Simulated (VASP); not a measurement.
# ZrOs (Pm-3m) in VASP: notebook, part 3 of 3

VASP 6.6.1. The steps go on from the part before.

### Step 7. Relaxation of the atoms, r2SCAN

This run uses another cell than the first one, of 16.46 Å³/atom.

The input, POSCAR:

```
ZrOs
1.0
    3.2048707900      0.0000000000      0.0000000000
    0.0000000000      3.2048707900      0.0000000000
    0.0000000000      0.0000000000      3.2048707900
Zr Os
1 1
Direct
    0.5000000000      0.5000000000      0.5000000000
    0.0000000000      0.0000000000      0.0000000000
```

The input, INCAR.step1:

```
ALGO = Normal ; EDIFF = 1E-4
ENCUT = 520 ; GGA = PE
ISMEAR = -1 ; LASPH = T
LCHARG = F ; LREAL = F
LWAVE = T ; NELM = 80
PREC = Accurate ; SIGMA = 0.1
```

The input, INCAR.step2:

```
ALGO = Normal ; EDIFF = 1E-6
EDIFFG = -0.01 ; ENCUT = 520
IBRION = 2 ; ISIF = 2
ISMEAR = -1 ; ISTART = 1
LASPH = T ; LCHARG = F
LMIXTAU = T ; LREAL = F
LWAVE = F ; METAGGA = R2SCAN
NELM = 80 ; NSW = 50
PREC = Accurate ; SIGMA = 0.1
```

The input, KPOINTS:

```
k-points
0
Gamma
  10 10 10
```

Potentials or basis: VASP PAW PBE potentials, release 64 (Zr_sv, Os).

On the command line:

```bash
$ cat potpaw_PBE.64/Zr_sv/POTCAR potpaw_PBE.64/Os/POTCAR > POTCAR
$ cp INCAR.step1 INCAR
$ mpirun -np 1 vasp_std > vasp.out
$ cp INCAR.step2 INCAR
$ mpirun -np 1 vasp_std > vasp.out
```

OUTCAR:

```text
EDIFF = 1E-6
   EDIFFG = -0.01
   ENCUT = 520
   IBRION = 2
   ISIF = 2
   ISMEAR = -1
   ISTART = 1
   LASPH = T
   LREAL = F
   METAGGA = R2SCAN
   NELM = 80
   NSW = 50
   PREC = Accurate

 ion  position               nearest neighbor table
   1  0.500  0.500  0.500-   2 2.78   2 2.78   2 2.78   2 2.78   2 2.78   2 2.78   2 2.78   2 2.78

   2  0.000  0.000  0.000-   1 2.78   1 2.78   1 2.78   1 2.78   1 2.78   1 2.78   1 2.78   1 2.78

  LATTYP: Found a simple cubic cell.
 ALAT       =     3.2048707900

  Lattice vectors:

 A1 = (   3.2048707900,   0.0000000000,   0.0000000000)
 A2 = (   0.0000000000,   3.2048707900,   0.0000000000)
 A3 = (   0.0000000000,   0.0000000000,   3.2048707900)

Analysis of symmetry for initial positions (statically):
=====================================================================
 Subroutine PRICEL returns:
 Original cell was already a primitive cell.

 Routine SETGRP: Setting up the symmetry group for a
 simple cubic supercell.

 Subroutine GETGRP returns: Found 48 space group operations
 (whereof 48 operations were pure point group operations)
 out of a pool of 48 trial point group operations.

The static configuration has the point symmetry O_h .

Analysis of symmetry for dynamics (positions and initial velocities):
=====================================================================
 Subroutine PRICEL returns:
 Original cell was already a primitive cell.

 Routine SETGRP: Setting up the symmetry group for a
 simple cubic supercell.

 Subroutine GETGRP returns: Found 48 space group operations
 (whereof 48 operations were pure point group operations)
 out of a pool of 48 trial point group operations.

The dynamic configuration has the point symmetry O_h .

 Subroutine INISYM returns: Found 48 space group operations
 (whereof 48 operations are pure point group operations),
 and found     1 'primitive' translations

----------------------------------------------------------------------------------------

                                     Primitive cell

  volume of cell :      32.9179

  direct lattice vectors                    reciprocal lattice vectors
     3.204870790  0.000000000  0.000000000     0.312025060  0.000000000  0.000000000
     0.000000000  3.204870790  0.000000000     0.000000000  0.312025060  0.000000000
     0.000000000  0.000000000  3.204870790     0.000000000  0.000000000  0.312025060

  length of vectors
     3.204870790  3.204870790  3.204870790     0.312025060  0.312025060  0.312025060

  position of ions in fractional coordinates (direct lattice)
     0.500000000  0.500000000  0.500000000
     0.000000000  0.000000000  0.000000000

  ion indices of the primitive-cell ions
   primitive index   ion index
                 1           1
                 2           2

----------------------------------------------------------------------------------------

 KPOINTS: k-points

Automatic generation of k-mesh.
 Grid dimensions read from file:
 generate k-points for:   10   10   10

 Generating k-lattice:

  Cartesian coordinates                     Fractional coordinates (reciprocal lattice)
     0.031202506  0.000000000  0.000000000     0.100000000  0.000000000  0.000000000
     0.000000000  0.031202506  0.000000000     0.000000000  0.100000000  0.000000000
     0.000000000  0.000000000  0.031202506     0.000000000  0.000000000  0.100000000

  Length of vectors
[... 42 lines left out ...]
   ions per type =               1   1
   NGX,Y,Z   is equivalent  to a cutoff of  12.45, 12.45, 12.45 a.u.
   NGXF,Y,Z  is equivalent  to a cutoff of  24.90, 24.90, 24.90 a.u.
 SYSTEM =  unknown system
   PREC   = accura    normal or accurate (medium, high low for compatibility)
   ISTART =      1    job   : 0-new  1-cont  2-samecut
   ICHARG =      0    charge: 1-file 2-atom 10-const
   ISPIN  =      1    spin polarized calculation?
   LNONCOLLINEAR =      F non collinear calculations
   LSORBIT =      F    spin-orbit coupling
   LASPH  =      T    aspherical Exc in radial PAW
   ENCUT  =  520.0 eV  38.22 Ry    6.18 a.u.   5.96  5.96  5.96*2*pi/ulx,y,z
   NELM   =     80;   NELMIN=  2; NELMDL=  0     # of ELM steps
   EDIFF  = 0.1E-05   stopping-criterion for ELM
   LREAL  =      F    real-space projection
   EDIFFG = -.1E-01   stopping-criterion for IOM
   NSW    =     50    number of steps for IOM
   IBRION =      2    ionic relax: 0-MD 1-quasi-New 2-CG
   NFREE  =      1    steps in history (QN), initial steepest desc. (CG)
   ISIF   =      2    stress and relaxation
   ISYM   =      2    0-nonsym 1-usesym 2-fastsym
   POTIM  = 0.5000    time-step for ionic-motion
   TEBEG  =    0.0;   TEEND  =   0.0 temperature during run
   PSTRESS=    0.0 pullay stress
   NELECT =      20.0000    total number of electrons
   NUPDOWN=      -1.0000    fix difference up-down
   EMIN   =  10.00;   EMAX   =-10.00  energy-range for DOS
   EFERMI =   0.00;   METHOD = LEGACY
   ISMEAR =    -1;   SIGMA  =   0.10  broadening in eV -4-tet -1-fermi 0-gaus
   EFERMI_NEDOS =   21; number of points for ismear=-14 and -15
   IALGO  =     38    algorithm
   IMIX   =      4    mixing-type and parameters
     AMIX     =   0.40;   BMIX     =  1.00
     AMIX_MAG =   1.60;   BMIX_MAG =  1.00
  volume/ion in A,a.u.               =      16.46       111.07
  Fermi-wavevector in a.u.,A,eV,Ry     =   1.386567  2.620232 26.158140  1.922569
  Thomas-Fermi vector in A             =   2.510871
   LORBIT       =      0    0 simple, 1 ext, 2 COOP (PROOUT), +10 PAW based schemes
   METAGGA = R2SCAN    functional components
   LHFCALC =     F    Hartree Fock is set to
   AEXX    =    0.0000 exact exchange contribution
   IVDW    =     0    specifies the selected vdW correction
   LEPSILON=     F    determine dielectric tensor
   LRPA    =     F    only Hartree local field effects (RPA)
 conjugate gradient relaxation of ions
 non-spin polarized calculation
  energy-cutoff  :      520.00
  volume of cell :       32.92
 maximum number of plane-waves:       912
 NGX is ok and might be reduce to    24
   NGX = 11   NGY = 11   NGZ = 11

 number of electron      20.0000000 magnetization

 Free energy of the ion-electron system (eV)
  ---------------------------------------------------
  ext. energy  EPLUGINS =         0.00000000
  ---------------------------------------------------
  free energy    TOTEN  =       -76.99615558 eV

  energy without entropy =      -76.98797316  energy(sigma->0) =      -76.99206437

 E-fermi :  10.5238     XC(G=0): -14.0307

 val. band max:       10.3948261785   @ k =   0.5000   0.5000   0.2000
 cond. band min:      10.6857377224   @ k =   0.4000   0.1000   0.1000
 fundamental gap:      0.2909115439
 Fermi energy:        10.5237729992

 k-point     1 :       0.0000    0.0000    0.0000
  band No.  band energies     occupation
      1     -39.8586      2.00000
      2     -16.9989      2.00000
      3     -16.9989      2.00000
      4     -16.9989      2.00000
      5       1.8751      2.00000
      6       4.7242      2.00000
      7       4.7242      2.00000
      8       8.6684      2.00000
      9       8.6684      2.00000
     10       8.6684      2.00000
     11      13.0405      0.00000
     12      13.0405      0.00000
     13      16.3046      0.00000
     14      16.3046      0.00000
[... 377 lines left out ...]
      1     -39.8075      2.00000
      2     -17.4176      2.00000
      3     -17.0360      2.00000
      4     -17.0353      2.00000
      5       4.0909      2.00000
      6       5.9098      2.00000
      7       6.3502      2.00000
      8       8.0888      2.00000
      9       8.1308      2.00000
     10       9.0028      2.00000
     11      11.3985      0.00032
     12      12.3211      0.00000
     13      12.8158      0.00000
     14      13.3734      0.00000

 [... further k-points ...]

------------------------ aborting loop because EDIFF is reached ----------------------------------------

  FORCE on cell =-STRESS in cart. coord.  units (eV):
  Direction    XX          YY          ZZ          XY          YZ          ZX
  --------------------------------------------------------------------------------------
  -------------------------------------------------------------------------------------
  Total        3.2375926      3.2375926      3.2375926     -0.0000000     -0.0000000     -0.0000000
  in kB      157.5800400    157.5800400    157.5800400     -0.0000000     -0.0000000     -0.0000000
  external PRESSURE =     157.5800400 kB  Pullay stress =       0.0000000 kB

 VOLUME and BASIS-vectors are now :
 -----------------------------------------------------------------------------
  energy-cutoff  :      520.00
  volume of cell :       32.92
      direct lattice vectors                 reciprocal lattice vectors
     3.204870790  0.000000000  0.000000000     0.312025060  0.000000000  0.000000000
     0.000000000  3.204870790  0.000000000     0.000000000  0.312025060  0.000000000
     0.000000000  0.000000000  3.204870790     0.000000000  0.000000000  0.312025060

 POSITION                                       TOTAL-FORCE (eV/Angst)
 -----------------------------------------------------------------------------------
      1.60244      1.60244      1.60244         0.000000      0.000000      0.000000
      0.00000      0.00000      0.00000         0.000000      0.000000      0.000000
 -----------------------------------------------------------------------------------
    total drift:                                0.000000     -0.000000     -0.000000

  FREE ENERGIE OF THE ION-ELECTRON SYSTEM (eV)
  ---------------------------------------------------
  free  energy   TOTEN  =       -76.9961555813 eV

  energy  without entropy=      -76.9879731598  energy(sigma->0) =      -76.99206437

 reached required accuracy - stopping structural energy minimisation
```

It took 44 s on 1 thread of AMD EPYC 7R13, shared host; peak memory 0.16 GiB.

Results:

- Free energy: -76.9962 eV
- Pressure after relaxing: 15.8 GPa
- Band gap on the k mesh: zero (bands 10 and 11 overlap by 1.75 eV)

Final structure:
```
Zr Os
1.0
     3.20487    0.00000    0.00000
     0.00000    3.20487    0.00000
     0.00000    0.00000    3.20487
Zr Os
1 1
Direct
  0.50000 0.50000 0.50000
  0.00000 0.00000 0.00000
```

Levels at points of the mesh, in eV from the Fermi level:
```csv
k point,band 7,band 8,band 9,band 10,band 11,band 12,band 13,band 14
"(0.00, 0.00, 0.00)",-5.80,-1.86,-1.86,-1.86,2.52,2.52,5.78,5.78
"(0.50, 0.00, 0.00)",-3.76,-1.98,-1.98,-1.22,-0.90,1.08,1.08,1.34
"(0.50, 0.50, 0.00)",-3.79,-3.79,0.74,0.82,1.32,1.32,3.16,5.69
"(0.50, 0.50, 0.50)",-3.27,-2.43,-2.43,-2.43,0.85,0.85,4.53,5.89
```

Caveat: the relaxation stopped at its first step, so nothing moved; the PAW data sets were made with another functional, which shifts forces and pressure a little; spin-orbit coupling is left out, which moves the levels of the heavy elements.

### Step 8. Summary

| task | cell | cutoff (eV) | gap on the mesh (eV) | pressure (GPa) |
| --- | --- | --- | --- | --- |
| single point | a = 3.272 Å, 2 atoms | 520 | none | 0.0 |
| single point | a = 3.293 Å, 2 atoms | 520 | none | -4.2 |
| single point | a = 3.315 Å, 2 atoms | 520 | none | -8.0 |
| single point | a = 3.336 Å, 2 atoms | 520 | none | -11.4 |
| relaxation of cell and atoms | relaxed from a = 3.263 Å, 2 atoms | 600 | none | 0.0 |
| relaxation of the atoms | atoms relaxed from a = 3.205 Å, 2 atoms | 520 | none | 15.8 |

Alike in all rows: level r2SCAN; potentials or basis VASP PAW PBE potentials, release 64 (Zr_sv, Os); no spin polarisation; k mesh 10 × 10 × 10; smearing fermi-dirac 0.1 eV.

Caveats: the PAW data sets were made with another functional, which shifts forces and pressure a little; spin-orbit coupling is left out, which moves the levels of the heavy elements; the cell stands under tension (at least some runs); the relaxation stopped at its first step, so nothing moved (at least some runs).

Absolute energies hang on the potentials; compare differences alone.

The gap in the log of VASP goes by the Fermi energy; the results here count the filled bands.